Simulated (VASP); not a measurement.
# TaTi3 (I4/mmm) in VASP: single point with LDA

Aim: the single point of TaTi3 with LDA.

Everything below comes from runs of VASP 6.6.1. Logs are shortened: lines on timing, memory, paths and dates and some standing lists are left out, and cuts for length are marked.

**1. The cell of the first run**

It takes space group I4/mmm (No. 139, tetragonal). The conventional cell has a = 3.890 Å, b = 3.890 Å, c = 8.562 Å, α = 90.00°, β = 90.00°, γ = 90.00°. Around Ti (site symmetry -4m2) lie 8 Ti at 2.75 to 2.89 Å and 4 Ta at 2.89 Å. Ti (site symmetry 4/mmm) has 4 Ta at 2.75 Å and 8 Ti at 2.89 Å as nearest neighbours. Ta (site symmetry 4/mmm) is surrounded by 12 Ti at 2.75 to 2.89 Å.

The cell comes from a database or a generator and needn't be the stable form of this composition.

**2. Single point, LDA (functional LDA, strained and moved within the space group)**

File INCAR:

```
PREC = Accurate
ENCUT = 520
EDIFF = 1E-6
ISMEAR = 0
SIGMA = 0.1
LREAL = F
LASPH = T
NELM = 100
ALGO = Normal
ISIF = 2
LWAVE = F
LCHARG = T
GGA = CA
LELF = T
LVHAR = T
NBANDS = 32
```

File KPOINTS:

```
Automatic mesh
0
Gamma
  14 14 14
```

File POSCAR:

```
TaTi3
1.0
   -1.9448017056      1.9448017056      4.2811531027
    1.9448017056     -1.9448017056      4.2811531027
    1.9448017056      1.9448017056     -4.2811531027
Ti Ta
3 1
Direct
    0.7500000000      0.2500000000      0.5000000000
    0.2500000000      0.7500000000      0.5000000000
    0.5000000000      0.5000000000      0.0000000000
    0.0000000000      0.0000000000      0.0000000000
```

Potentials or basis: VASP PAW LDA potentials, release 64 (Ti_sv, Ta_pv).

Started as:

```
cat potpaw_LDA.64/Ti_sv/POTCAR potpaw_LDA.64/Ta_pv/POTCAR > POTCAR
mpirun -np 1 vasp_std > vasp.out
```

OUTCAR:

```text
PREC = Accurate
   ENCUT = 520
   EDIFF = 1E-6
   ISMEAR = 0
   LREAL = F
   LASPH = T
   NELM = 100
   ISIF = 2
   GGA = CA

 ion  position               nearest neighbor table
   1  0.750  0.250  0.500-   2 2.75   2 2.75   2 2.75   2 2.75   4 2.89   3 2.89   4 2.89   4 2.89
                             3 2.89   3 2.89   4 2.89   3 2.89
   2  0.250  0.750  0.500-   1 2.75   1 2.75   1 2.75   1 2.75   4 2.89   3 2.89   4 2.89   3 2.89
                             4 2.89   4 2.89   3 2.89   3 2.89
   3  0.500  0.500  0.000-   4 2.75   4 2.75   4 2.75   4 2.75   2 2.89   1 2.89   2 2.89   1 2.89
                             2 2.89   2 2.89   1 2.89   1 2.89
   4  0.000  0.000  0.000-   3 2.75   3 2.75   3 2.75   3 2.75   2 2.89   1 2.89   2 2.89   2 2.89
                             1 2.89   1 2.89   2 2.89   1 2.89

  LATTYP: Found a body centered tetragonal cell.
 ALAT       =     3.8896034112
 C/A-ratio  =     2.2013314213

  Lattice vectors:

 A1 = (  -1.9448017056,   1.9448017056,   4.2811531027)
 A2 = (   1.9448017056,  -1.9448017056,   4.2811531027)
 A3 = (   1.9448017056,   1.9448017056,  -4.2811531027)

Analysis of symmetry for initial positions (statically):
=====================================================================
 Subroutine PRICEL returns:
 Original cell was already a primitive cell.

 Routine SETGRP: Setting up the symmetry group for a
 body centered tetragonal supercell.

 Subroutine GETGRP returns: Found 16 space group operations
 (whereof 16 operations were pure point group operations)
 out of a pool of 16 trial point group operations.

The static configuration has the point symmetry D_4h.

Analysis of symmetry for dynamics (positions and initial velocities):
=====================================================================
 Subroutine PRICEL returns:
 Original cell was already a primitive cell.

 Routine SETGRP: Setting up the symmetry group for a
 body centered tetragonal supercell.

 Subroutine GETGRP returns: Found 16 space group operations
 (whereof 16 operations were pure point group operations)
 out of a pool of 16 trial point group operations.

The dynamic configuration has the point symmetry D_4h.

 Subroutine INISYM returns: Found 16 space group operations
 (whereof 16 operations are pure point group operations),
 and found     1 'primitive' translations

[... 92 lines left out ...]
   ISPIN  =      1    spin polarized calculation?
   LNONCOLLINEAR =      F non collinear calculations
   LSORBIT =      F    spin-orbit coupling
   LASPH  =      T    aspherical Exc in radial PAW
   ENCUT  =  520.0 eV  38.22 Ry    6.18 a.u.   9.46  9.46  9.46*2*pi/ulx,y,z
   NELM   =    100;   NELMIN=  2; NELMDL= -5     # of ELM steps
   EDIFF  = 0.1E-05   stopping-criterion for ELM
   LREAL  =      F    real-space projection
   EDIFFG = 0.1E-04   stopping-criterion for IOM
   NSW    =      0    number of steps for IOM
   IBRION =     -1    ionic relax: 0-MD 1-quasi-New 2-CG
   NFREE  =      0    steps in history (QN), initial steepest desc. (CG)
   ISIF   =      2    stress and relaxation
   ISYM   =      2    0-nonsym 1-usesym 2-fastsym
   POTIM  = 0.5000    time-step for ionic-motion
   TEBEG  =    0.0;   TEEND  =   0.0 temperature during run
   PSTRESS=    0.0 pullay stress
   NELECT =      47.0000    total number of electrons
   NUPDOWN=      -1.0000    fix difference up-down
   EMIN   =  10.00;   EMAX   =-10.00  energy-range for DOS
   EFERMI =   0.00;   METHOD = LEGACY
   ISMEAR =     0;   SIGMA  =   0.10  broadening in eV -4-tet -1-fermi 0-gaus
   EFERMI_NEDOS =   21; number of points for ismear=-14 and -15
   IALGO  =     38    algorithm
   IMIX   =      4    mixing-type and parameters
     AMIX     =   0.40;   BMIX     =  1.00
     AMIX_MAG =   1.60;   BMIX_MAG =  1.00
  volume/ion in A,a.u.               =      16.19       109.27
  Fermi-wavevector in a.u.,A,eV,Ry     =   1.471128  2.780028 29.445948  2.164216
  Thomas-Fermi vector in A             =   2.586301
   LORBIT       =      0    0 simple, 1 ext, 2 COOP (PROOUT), +10 PAW based schemes
   GGA     = CA    functional components
   LHFCALC =     F    Hartree Fock is set to
   AEXX    =    0.0000 exact exchange contribution
   IVDW    =     0    specifies the selected vdW correction
   LEPSILON=     F    determine dielectric tensor
   LRPA    =     F    only Hartree local field effects (RPA)
 non-spin polarized calculation
 Gauss-broadening in eV      SIGMA  =   0.10
  energy-cutoff  :      520.00
  volume of cell :       64.77
 maximum number of plane-waves:      1762
 NGX is ok and might be reduce to    40
   NGX = 19   NGY = 19   NGZ = 19

 number of electron      47.0000003 magnetization

 Free energy of the ion-electron system (eV)
  ---------------------------------------------------
  ext. energy  EPLUGINS =         0.00000000
  ---------------------------------------------------
  free energy    TOTEN  =       -38.13510487 eV

  energy without entropy =      -38.10260900  energy(sigma->0) =      -38.11885693

 E-fermi :   8.1918     XC(G=0): -12.4478

 val. band max:        8.1905822791   @ k =   0.4286   0.2143   0.0000
 cond. band min:       8.1919442675   @ k =   0.2857   0.2143   0.0000
 fundamental gap:      0.0013619884
 Fermi energy:         8.1918068680

 k-point     1 :       0.0000    0.0000    0.0000
  band No.  band energies     occupation
      1     -47.6428      2.00000
      2     -47.4558      2.00000
      3     -47.4403      2.00000
      4     -25.5144      2.00000
      5     -25.5144      2.00000
      6     -25.5009      2.00000
[... 829 lines left out ...]
     31      10.7337      0.00000
     32      11.0316      0.00000

 [... further k-points ...]
[... 5 lines left out ...]
  --------------------------------------------------------------------------------------
  -------------------------------------------------------------------------------------
  Total        0.4281425      0.4281425      0.5683847      0.0000000     -0.0000000      0.0000000
  in kB       10.5907699     10.5907699     14.0598776      0.0000000     -0.0000000      0.0000000
  external PRESSURE =      11.7471391 kB  Pullay stress =       0.0000000 kB

 VOLUME and BASIS-vectors are now :
 -----------------------------------------------------------------------------
  energy-cutoff  :      520.00
  volume of cell :       64.77
      direct lattice vectors                 reciprocal lattice vectors
    -1.944801706  1.944801706  4.281153103     0.000000000  0.257095620  0.116790964
     1.944801706 -1.944801706  4.281153103     0.257095620  0.000000000  0.116790964
     1.944801706  1.944801706 -4.281153103     0.257095620  0.257095620  0.000000000

 POSITION                                       TOTAL-FORCE (eV/Angst)
 -----------------------------------------------------------------------------------
     -0.00000      1.94480      2.14058         0.000000     -0.000000      0.000000
      1.94480     -0.00000      2.14058         0.000000      0.000000      0.000000
      0.00000      0.00000      4.28115        -0.000000     -0.000000     -0.000000
      0.00000      0.00000      0.00000        -0.000000     -0.000000     -0.000000
 -----------------------------------------------------------------------------------
    total drift:                               -0.000000     -0.000000      0.000000

  FREE ENERGIE OF THE ION-ELECTRON SYSTEM (eV)
  ---------------------------------------------------
  free  energy   TOTEN  =       -38.1351048672 eV

  energy  without entropy=      -38.1026089979  energy(sigma->0) =      -38.11885693
```

stdout:

```text
POSCAR found type information on POSCAR TiTa
 POSCAR found :  2 types and       4 ions
 scaLAPACK will be used
 LDA part: xc-table for (Slater(with rela. corr.)+CA(PZ))
 , standard interpolation
 POSCAR, INCAR and KPOINTS ok, starting setup
 FFT: planning ... GRIDC
 FFT: planning ... GRID_SOFT
 FFT: planning ... GRID
 WAVECAR not read
 entering main loop
```

It took 12 min on 1 thread of Intel Xeon Platinum 8488C (Sapphire Rapids), shared host; peak memory 0.52 GiB.

Results:

- Free energy: -38.1351 eV
- Pressure: 1.2 GPa
- Band gap on the k mesh: none (metal or under the smearing width)

Stress tensor (GPa, compression positive):
```
1.06 0.00 0.00
0.00 1.06 0.00
0.00 0.00 1.41
```

Levels at points of the mesh, in eV from the Fermi level:
```
           k point  band 19  band 20  band 21  band 22  band 23  band 24  band 25  band 26  band 27  band 28
(0.00, 0.00, 0.00)    -2.29    -1.94    -0.73    -0.73    -0.28    -0.28     0.22     1.20     1.20     2.00
(0.50, 0.00, 0.00)    -1.60    -1.23    -0.95    -0.92    -0.48    -0.44    -0.04     0.71     0.80     1.95
(0.50, 0.50, 0.00)    -1.76    -1.25    -0.70    -0.50    -0.13     0.11     0.26     1.03     1.15     1.18
(0.50, 0.50, 0.50)    -3.15    -2.41    -2.41    -1.48    -0.89     0.52     0.63     2.38     2.38     2.75
```

Spin-orbit coupling is left out, which matters for the levels of Ta.
